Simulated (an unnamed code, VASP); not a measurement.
# NaH in two plane-wave programs

Aim: how closely do two programs agree when they are given the same cell, functional and k mesh? The cell is taken from a series of runs on this material, whose earlier steps may have relaxed, scaled, displaced or heated it; both programs get it as it stands.

Method: plane waves, with VASP 6.6.1 beside it; PBEsol with D3(BJ), in the unnamed code.

## (1) The starting structure

The structure is cubic, space group Fm-3m (No. 225). The conventional cell has a = 4.880 Å, b = 4.880 Å, c = 4.880 Å, α = 90.00°, β = 90.00°, γ = 90.00°. Na has 6 H at 2.44 Å nearest. Nearest to H lie 6 Na at 2.44 Å. Farther neighbours are not listed.

Structure file:

```xyz
2
Lattice="0.0000 2.4400 2.4400 2.4400 0.0000 2.4400 2.4400 2.4400 0.0000" Properties=species:S:1:pos:R:3 pbc="T T T"
Na    0.0000    0.0000    0.0000
H     2.4400    2.4400    2.4400
```

## (2) VASP: relaxation of cell and atoms, PBEsol with D3(BJ)

The relaxed volume is the usual yardstick between codes: in a stiff, nearly cubic crystal its relative difference is about their pressure difference at one cell divided by the bulk modulus.

Lines of VASP's logs that name or quote its potential files are left out.

INCAR reads:

```
SYSTEM = NaH
PREC     = Accurate       ! precision mode
ENCUT    = 600            ! plane-wave cutoff, eV
EDIFF    = 1E-7           ! SCF threshold, eV
ISMEAR   = 0              ! smearing method
SIGMA    = 0.02           ! smearing width, eV
LREAL    = .False.        ! projectors in reciprocal space
LASPH    = .True.         ! aspherical terms in the spheres
NELM     = 60             ! most SCF steps
ALGO     = Normal         ! electronic algorithm
ISIF     = 3              ! what is computed and relaxed
LWAVE    = .False.        ! write WAVECAR
LCHARG   = .False.        ! write CHGCAR
GGA      = PS             ! functional
IVDW     = 12             ! dispersion correction
IBRION   = 2              ! ionic algorithm
NSW      = 80             ! ionic steps
EDIFFG   = -0.005         ! ionic threshold
```

POSCAR reads:

```
NaH
1.0
    0.0000000000      2.4400000000      2.4400000000
    2.4400000000      0.0000000000      2.4400000000
    2.4400000000      2.4400000000      0.0000000000
Na H
1 1
Direct
    0.0000000000      0.0000000000      0.0000000000
    0.5000000000      0.5000000000      0.5000000000
```

KPOINTS reads:

```
regular mesh
0
Gamma
  8 8 8
  0 0 0
```

The projector-augmented-wave data sets are Na_pv and H (PBE family, release 64).

Command:

```console
mpirun -np 1 vasp_std > vasp.out
```

Numbers of over 12 decimals in the logs are rounded to 6 here.

The log of the run:

```text
[banner, memory and clock lines left out]
POSCAR found type information on POSCAR NaH
 POSCAR found :  2 types and       2 ions
|                                                                             |
|                                                                             |
|     You enforced a specific xc type in the INCAR file but a different       |
|     [... a line on the potential file left out ...]
|     I HOPE YOU KNOW WHAT YOU ARE DOING!                                     |
|                                                                             |

 LDA part: xc-table for (Slater+PW92), standard interpolation
 POSCAR, INCAR and KPOINTS ok, starting setup
 FFT: planning ... GRIDC
 FFT: planning ... GRID_SOFT
 FFT: planning ... GRID
 WAVECAR not read
 entering main loop
N       E                     dE             d eps       ncg     rms          rms(c)
DAV:   1     0.179261407960E+02    0.17926E+02   -0.50127E+03   464   0.109E+03
DAV:   2    -0.493244933585E+01   -0.22859E+02   -0.22859E+02   488   0.133E+02
DAV:   3    -0.545087955563E+01   -0.51843E+00   -0.51843E+00   576   0.278E+01
DAV:   4    -0.545385133868E+01   -0.29718E-02   -0.29718E-02   592   0.193E+00
DAV:   5    -0.545387186026E+01   -0.20522E-04   -0.20522E-04   648   0.132E-01    0.288E+00
DAV:   6    -0.515763807646E+01    0.29623E+00   -0.37551E-01   536   0.437E+00    0.132E+00
DAV:   7    -0.507814952972E+01    0.79489E-01   -0.32347E-01   512   0.300E+00    0.321E-01
DAV:   8    -0.508073992557E+01   -0.25904E-02   -0.66608E-03   472   0.128E+00    0.588E-02
DAV:   9    -0.508074858570E+01   -0.86601E-05   -0.78232E-04   560   0.414E-01    0.165E-02
DAV:  10    -0.508073595077E+01    0.12635E-04   -0.40896E-05   528   0.564E-02    0.263E-03
DAV:  11    -0.508073646867E+01   -0.51790E-06   -0.16004E-06   576   0.891E-03    0.214E-03
DAV:  12    -0.508073627660E+01    0.19208E-06   -0.19598E-07   480   0.288E-03    0.150E-04
DAV:  13    -0.508073628341E+01   -0.68140E-08   -0.62410E-09   240   0.561E-04
   1 F= -.53404896E+01 E0= -.53404896E+01  d E =-.534049E+01
[...]
2 F= -.53553974E+01 E0= -.53553974E+01  d E =-.149078E-01
[...]
3 F= -.53707379E+01 E0= -.53707379E+01  d E =-.302484E-01
       N       E                     dE             d eps       ncg     rms          rms(c)
DAV:   1    -0.509660638704E+01   -0.14900E-01   -0.69335E-01   464   0.180E+01    0.101E+00
DAV:   2    -0.508113881172E+01    0.15468E-01   -0.18631E-02   464   0.307E+00    0.514E-01
DAV:   3    -0.507594821694E+01    0.51906E-02   -0.88028E-03   464   0.200E+00    0.528E-02
DAV:   4    -0.507561257942E+01    0.33564E-03   -0.31670E-04   536   0.407E-01    0.644E-03
DAV:   5    -0.507560438051E+01    0.81989E-05   -0.58018E-06   552   0.517E-02    0.231E-03
DAV:   6    -0.507560283370E+01    0.15468E-05   -0.95312E-07   520   0.198E-02    0.444E-04
DAV:   7    -0.507560283771E+01   -0.40160E-08   -0.21393E-08   232   0.266E-03
   4 F= -.53717974E+01 E0= -.53717974E+01  d E =-.313078E-01
[... lines that VASP prints between these steps are left out, but for these:]
 ZBRENT: extrapolating
 reached required accuracy - stopping structural energy minimisation
```

Parts of OUTCAR (step 2):

```text
 ion  position               nearest neighbor table
   1  0.000  0.000  0.000-
   2  0.500  0.500  0.500-

----------------------------------------------------------------------------------------

  volume of cell :      29.0536

  direct lattice vectors                    reciprocal lattice vectors
     0.000000000  2.440000000  2.440000000    -0.204918033  0.204918033  0.204918033
     2.440000000  0.000000000  2.440000000     0.204918033 -0.204918033  0.204918033
     2.440000000  2.440000000  0.000000000     0.204918033  0.204918033 -0.204918033

 Following reciprocal coordinates:
            Coordinates               Weight
  0.000000  0.000000  0.000000      1.000000
  0.125000  0.000000  0.000000      8.000000
  0.250000  0.000000  0.000000      8.000000
  0.375000  0.000000  0.000000      8.000000
  0.500000  0.000000  0.000000      4.000000
  0.125000  0.125000  0.000000      6.000000
  0.250000  0.125000  0.000000     24.000000
  0.375000  0.125000  0.000000     24.000000
  0.500000  0.125000  0.000000     24.000000
 -0.375000  0.125000  0.000000     24.000000
 -0.250000  0.125000  0.000000     24.000000
 -0.125000  0.125000  0.000000     12.000000
  0.250000  0.250000  0.000000      6.000000
  0.375000  0.250000  0.000000     24.000000
  0.500000  0.250000  0.000000     24.000000
 -0.375000  0.250000  0.000000     24.000000
 -0.250000  0.250000  0.000000     12.000000
  0.375000  0.375000  0.000000      6.000000
  0.500000  0.375000  0.000000     24.000000
 -0.375000  0.375000  0.000000     12.000000
[...]
3     -22.6211      2.00000
      4      -3.6465      2.00000
      5       6.7893      0.00000
      6      11.2675      0.00000
      7      13.7589      0.00000
      8      13.7589      0.00000

 k-point     4 :       0.3750    0.0000    0.0000
  band No.  band energies     occupation
      1     -22.7280      2.00000
      2     -22.6266      2.00000
      3     -22.6266      2.00000
      4      -2.4649      2.00000
      5       4.1884      0.00000
      6      10.6976      0.00000
      7      13.2373      0.00000
      8      13.2373      0.00000

 k-point     5 :       0.5000    0.0000    0.0000
  band No.  band energies     occupation
      1     -22.7472      2.00000
      2     -22.6289      2.00000
      3     -22.6289      2.00000
      4      -1.7145      2.00000
      5       2.9458      0.00000
      6      10.5343      0.00000
      7      13.0602      0.00000
      8      13.0602      0.00000

 k-point     6 :       0.1250    0.1250    0.0000
  band No.  band energies     occupation
      1     -22.6328      2.00000
      2     -22.6197      2.00000
      3     -22.6197      2.00000
      4      -4.3879      2.00000
      5       9.3640      0.00000
      6      13.1380      0.00000
      7      13.3727      0.00000
      8      13.3727      0.00000

 [... further k-points ...]

------------------------ aborting loop because EDIFF is reached ----------------------------------------

 Edisp (eV)   -0.29619

 E8    (eV) :    -0.1975

  FORCE on cell =-STRESS in cart. coord.  units (eV):
  Direction    XX          YY          ZZ          XY          YZ          ZX
  --------------------------------------------------------------------------------------
  augment    41.25787    41.25787    41.25787     0.00001     0.00001     0.00001
  -------------------------------------------------------------------------------------
  Total       0.00663     0.00663     0.00663     0.00000     0.00000    -0.00000
  in kB       0.41471     0.41471     0.41471     0.00000     0.00000    -0.00000
  external pressure =        0.41 kB  Pullay stress =        0.00 kB

 VOLUME and BASIS-vectors are now :
 -----------------------------------------------------------------------------
  energy-cutoff  :      600.00
  volume of cell :       25.62
      direct lattice vectors                 reciprocal lattice vectors
    -0.000000000  2.339916126  2.339916126    -0.213682873  0.213682873  0.213682873
     2.339916126  0.000000000  2.339916126     0.213682873 -0.213682873  0.213682873
     2.339916126  2.339916126 -0.000000000     0.213682873  0.213682873 -0.213682873

 POSITION                                       TOTAL-FORCE (eV/Angst)
 -----------------------------------------------------------------------------------
      4.67983      2.33992      2.33992        -0.000000     -0.000000     -0.000000
      2.33992      2.33992      2.33992         0.000000      0.000000      0.000000
 -----------------------------------------------------------------------------------
    total drift:                                0.000000      0.000000      0.000000

  FREE ENERGIE OF THE ION-ELECTRON SYSTEM (eV)
  ---------------------------------------------------
  free  energy   TOTEN  =        -5.3717973562 eV

  energy  without entropy=       -5.3717973562  energy(sigma->0) =       -5.37179736

 reached required accuracy - stopping structural energy minimisation

[... 18 further parts left out ...]
```

CONTCAR:

```
NaH
   1.00000000000000
    -0.0000000000000000    2.3399161264171755    2.3399161264171755
     2.3399161264171755    0.0000000000000000    2.3399161264171755
     2.3399161264171755    2.3399161264171755   -0.0000000000000000
  Na              H
     1     1
Direct
     0.0000000000000000    1.0000000000000000    1.0000000000000000
     0.5000000000000000    0.5000000000000000    0.5000000000000000
```

## (3) the unnamed code: relaxation of cell and atoms, PBEsol with D3(BJ)

The unnamed code runs on its default PAW (the set named soft_2) files.

The same cell, functional, mesh and smearing now go to the unnamed code.

input.yaml reads:

```yaml
crystal:
  lattice:
    - [0.0, 2.44, 2.44]
    - [2.44, 0.0, 2.44]
    - [2.44, 2.44, 0.0]
  atoms:
    - { symbol: Na, position: [0.0, 0.0, 0.0] }
    - { symbol: H, position: [0.5, 0.5, 0.5] }
kpoints:
  mp_grid: { grid: [8, 8, 8] }
hamiltonian:
  xc: pbesol
  dispersion: d3bj
scf:
  occupations: { method: gaussian, width: 0.02 }
output:
  forces: true
  stress: true
  eigenvalues: true
basis:
  ecutwfc: 420.0
relax:
  adjacent_minimum: "off"
  f_tol: 0.005
  max_steps: 60
  cell: { stress_tol: 0.03 }
```

Command:

```console
dft run input.yaml --threads 4 --pin off --max-ram 8192MiB --backend cpu --events-out ev --progress --plain --runs-dir out
```

The log of the run:

```text
Engine: dft, aarch64-unknown-linux-gnu
Pseudopotentials: kind: paw
Pseudopotential: Na, paw, valence charge 9, recommended cutoff 420 eV (normal), Na.paw
Pseudopotential: H, paw, valence charge 1, recommended cutoff 420 eV (normal), H.paw
Functional definition: PBEsol
  exchange = pbesol_x
  correlation = pbesol_c
Crystal: 2 atoms, lattice volume = 29.054 Å³
Basis set: ecut = 420 eV, 537 PW (Γ), exchange–correlation on 48×48×48 points (8 copies of the dense FFT grid, shifted against one another)
Bands: 9, of which v1, the nominal top of the filled ones, is band 5 counted from 1 (4 counted from 0)
Symmetry: 48 space group operations
Space group: Fm-3m (ITA 225), of the structure as read, at distance tolerance 3.1e-5 Å
k-points: 29 of 512
Non-local potential: Na, projectors of the file, l = 0: 3, l = 1: 2, l = 2: 1
Non-local potential: H, projectors of the file, l = 0: 2, l = 1: 1
PAW form: soft (Blöchl's): semilocal exchange-correlation on the pseudo side does not see the compensation charge
PAW frozen core: Na, regenerated for the run's functional, and the local potential with it (the file was generated under x = pbe(κ = 0.804, μ = 0.219515), c = pbe(β = 0.066725))
PAW one-centre angular grid: Na, 110 points (default); XC on 64 Gauss nodes
PAW one-centre angular grid: H, 110 points (default); XC on 64 Gauss nodes
Initial density: superposition of atomic densities (neutral atoms: chi_scale 0, normalization atom), corrected by the library's trained network
Initial wavefunctions: pseudopotential atomic-orbital guess
Functional: x = pbesol(κ = 0.804, μ = 0.123457), c = pbesol(β = 0.046)
SCF iter   1: F=—  HF=-1492.168606 eV  |F-HF|=—  |Δ(HF+E_count)|=         —  Δρ=6.35e-3  dr2=1.02e-2  ethr=1.77e-3  ⟨swp⟩=5.9  Hψ=1743  notcnv=0
preconditioner: auto → none  [insulator: Δε(μ)=3.422 eV  Ē_g=10.742 eV  σ=0.020 eV  W_gap=1.00  n_scr=8 (ndim 8)  ℏωp=9.7 eV  f_vac=0.000  D(μ)=0.00/eV (n_scr^D=0)  ε∞_Penn≈1.8]
SCF iter   2: F=—  HF=-1492.164698 eV  |F-HF|=—  |Δ(HF+E_count)|=   3.91e-3  Δρ=1.80e-3  dr2=8.49e-4  ethr=1.02e-4  ⟨swp⟩=2.0  Hψ=589  notcnv=0
SCF iter   3: F=—  HF=-1492.164425 eV  |F-HF|=—  |Δ(HF+E_count)|=   2.73e-4  Δρ=8.18e-5  dr2=1.15e-6  ethr=8.49e-6  ⟨swp⟩=2.1  Hψ=333  notcnv=0
SCF iter   4: F=—  HF=-1492.164417 eV  |F-HF|=—  |Δ(HF+E_count)|=   8.10e-6  Δρ=2.04e-5  dr2=8.99e-8  ethr=1.15e-8  ⟨swp⟩=2.9  Hψ=402  notcnv=0
iter 5 did not close the SCF: its close was put off for the readings that it lacked (scf_convergence_deferred on its scf_iter line)
SCF iter   5: F=-1492.164417 eV  HF=-1492.164417 eV  |F-HF|=2.39e-10  |Δ(HF+E_count)|=   1.75e-7  Δρ=3.71e-6  dr2=3.00e-9  ethr=8.99e-10  ⟨swp⟩=2.0  Hψ=290  notcnv=0
SCF iter   6: F=-1492.164417 eV  HF=-1492.164417 eV  |F-HF|=3.09e-11  |Δ(HF+E_count)|=  9.10e-10  Δρ=4.58e-7  dr2=1.68e-11  ethr=3.00e-11  ⟨swp⟩=1.4  Hψ=777  notcnv=0
SCF 1 converged in 6 iterations: F = -1492.164417 eV  dr2 = 1.68e-11
  greatest PAW one-centre occupation: 0.999 electrons in one spin orbital (limit 2), on the Na atom at site 0 (counted from 0), in its partial waves of l = 0
relax step   1: F+E_penalty+E_count = -1492.16441701 eV  Δ(F+E_penalty+E_count) = +0.000e0 eV  max|allowed force component| = 5.865e-31 eV/Å  Δτ_max = 0.0000 Å  P = -2.686 GPa  Ω = 29.054 Å³  (6 SCF iters, dr2 threshold 1.00e-7 eV, accepted)
[...]
relax step   2: F+E_penalty+E_count = -1492.19590797 eV  Δ(F+E_penalty+E_count) = -3.149e-2 eV  max|allowed force component| = 2.712e-31 eV/Å  Δτ_max = 0.0000 Å  P = -0.553 GPa  Ω = 26.206 Å³  energy of the carried Pulay correction = +1.072e-3 eV  (5 SCF iters, dr2 threshold 2.00e-7 eV, accepted)
[...]
relax step   3: F+E_penalty+E_count = -1492.19709318 eV  Δ(F+E_penalty+E_count) = -1.185e-3 eV  max|allowed force component| = 2.178e-31 eV/Å  Δτ_max = 0.0000 Å  P = +0.109 GPa  Ω = 25.557 Å³  energy of the carried Pulay correction = +1.332e-3 eV  (4 SCF iters, dr2 threshold 2.00e-7 eV, accepted)
[...]
relax step   4: F+E_penalty+E_count = -1492.19708871 eV  Δ(F+E_penalty+E_count) = +4.474e-6 eV  max|allowed force component| = 1.315e-31 eV/Å  Δτ_max = 0.0000 Å  P = +0.006 GPa  Ω = 25.654 Å³  energy of the carried Pulay correction = +1.293e-3 eV  (3 SCF iters, dr2 threshold 3.00e-8 eV, accepted)
[...]
relax step   5: F+E_penalty+E_count = -1492.19609454 eV  Δ(F+E_penalty+E_count) = +9.942e-4 eV  max|allowed force component| = 3.349e-31 eV/Å  Δτ_max = 0.0000 Å  P = -0.020 GPa  Ω = 25.654 Å³  stress off target by 1.96e-2 GPa  SCF on the basis re-selected at this cell (its energy is not comparable with the rows above)  (5 SCF iters)
basis re-selected at this cell: Δ(F+E_penalty+E_count) = +9.942e-4 eV, ΔP = -0.025 GPa vs the last step (what re-selecting the basis moved, of the pressure what is left beyond the Pulay correction that the steps carried, after the strain that the cell walked since its last selection, with what the two solves' SCF thresholds leave and, on support functions, any second-order correction that the steps lacked; it is no m [...]
SCF converged after 5 iterations
Free energy (F): -1492.196095 eV
Harris-Foulkes:  -1492.196095 eV  (|F-HF|=6.14e-12)
Internal energy: -1492.196095 eV  (E = F + TS)
E sigma→0 (E₀):  -1492.196095 eV
Fermi energy:    3.215570 eV
--- Per-component energies (eV) ---
  E_band       = -219.979726
  E_kinetic    = 134.373736
  E_local      = -1297.330083  (includes V_loc(G=0)·N_el)
  E_nonlocal   = 117.398125
  E_hartree    = 463.179102
  E_xc         = -47.452552
  E_vxc        = -61.467644  (∫ρ·V_xc dr)
  E_paw        = -253.783358  (= ΣΔE_a)
  E_vpaw       = -39.310949  (= ΣTr[D̂ρ^β])
  E_aug_tail   = -0.001114  (compensation charges beyond the density's cutoff)
  E_ewald      = -608.338732
  E_disp       = -0.295912  (pairwise vdW)
  E_core_change = 0.054694  (= ΣΔE_core)
  E_smearing   = -0.000000  (= −TS)
  E_closure    = 0.000000  (closes the sum)
  Σ components = -1492.196095   (vs F -1492.196095, Δ=0.00e0)
--- Forces (eV/Å), atoms counted from 1 ---
  atom   1  Na    -0.00000000     0.00000000     0.00000000
  atom   2  H      0.00000000    -0.00000000    -0.00000000
  max |Σ_I F_I| component: 6.45e-31 eV/Å
--- Stress (GPa, compression-positive) ---
       -0.019576       0.000000       0.000000
        0.000000      -0.019576       0.000000
        0.000000       0.000000      -0.019576
  P = ⅓ Tr σ = -0.0196 GPa (-0.196 kbar)
--- Band table (eV; the first three rows and the last of 29) ---
  k-point 0: bands = ["-48.4650", "-20.4976", "-20.4976", "-20.4976", "-2.6329", "12.6425", "17.4419", "17.4419", "17.4419"]
  k-point 1: bands = ["-48.4634", "-20.5175", "-20.4999", "-20.4999", "-2.3406", "11.5864", "14.7923", "16.6940", "16.6940"]
  k-point 2: bands = ["-48.4596", "-20.5649", "-20.5054", "-20.5054", "-1.5088", "8.9113", "13.3839", "15.8631", "15.8631"]
  k-point 28: bands = ["-48.4508", "-20.5786", "-20.5786", "-20.5451", "1.3573", "7.4061", "7.4061", "10.1589", "18.7829"]
--- Relaxed structure (4 steps of the walk, 4 accepted, 1 SCFs on fresh bases) ---
  F+E_penalty+E_count = -1492.19609454 eV   max|allowed force component| = 3.349e-31 eV/Å   (the final SCF, on the basis selected at the relaxed cell)
  cell:  # Å, volume = 25.6538 Å³
    - [0, 2.340852, 2.340852]
    - [2.340852, 0, 2.340852]
    - [2.340852, 2.340852, 0]
  atoms:
    - { symbol: Na, position: [0, 0, 0] }
    - { symbol: H, position: [0.5, 0.5, 0.5] }
```

Run time: 1.2 s. Hardware: 4 threads of Arm Neoverse V1, shared host; peak memory 0.27 GiB.

Reading the cycles: dr2 is the Hartree energy of the density residual (eV), the measure of convergence; HF is the Harris–Foulkes estimate of the energy, which meets the free energy F at convergence.

## (4) Differences

Known differences besides the potentials themselves: the data sets hold 10 valence electrons in the unnamed code (on its default PAW (the set named soft_2) files) and 8 in VASP; the cutoff is 420 eV in the unnamed code and 600 eV in VASP; the unnamed code makes its cores anew for this functional, VASP keeps those of its PBE data sets; the unnamed code adds a Pulay correction to the stress that steers its cell, VASP none. Total energies have different zeros and are not compared.

Compared:

| quantity | unnamed code | VASP | difference |
| --- | --- | --- | --- |
| volume (Å³) | 25.65 | 25.62 | +0.12 % |
| edge a after relaxation, in the typed setting (Å) | 3.311 | 3.309 | +0.04 % |

## (5) What came out

```
difference in volume (relaxation of cell and atoms, PBEsol with D3(BJ)) : 0.12 %
```

What this shows: The difference in volume is 0.12 % (relaxation of cell and atoms, PBEsol with D3(BJ)), within the 1.2 % picked in this series as the mark of a large difference, as far as the stopping tolerances let one tell. The data sets hold unlike numbers of valence electrons (10 in the unnamed code and 8 in VASP), so part of the differences may come from the potentials. Such differences can come from data sets, numerical settings and the points named under the comparisons, not from the functional's error against experiment.

[Lines on the potential files, build, host, timing and source positions are cut from VASP's logs without a mark.]

[Logs are printed without paths, hosts, clocks, repeated set-up lines and the standing remarks that a program may print on its own settings, such as how far it seeks lower states.]

[Hosts, paths, dates, database ids (printed as entryN), source tags and the programs' standing remarks are cut or masked in the printed files.]

[VASP runs that did not converge can be left out without a line of their own.]
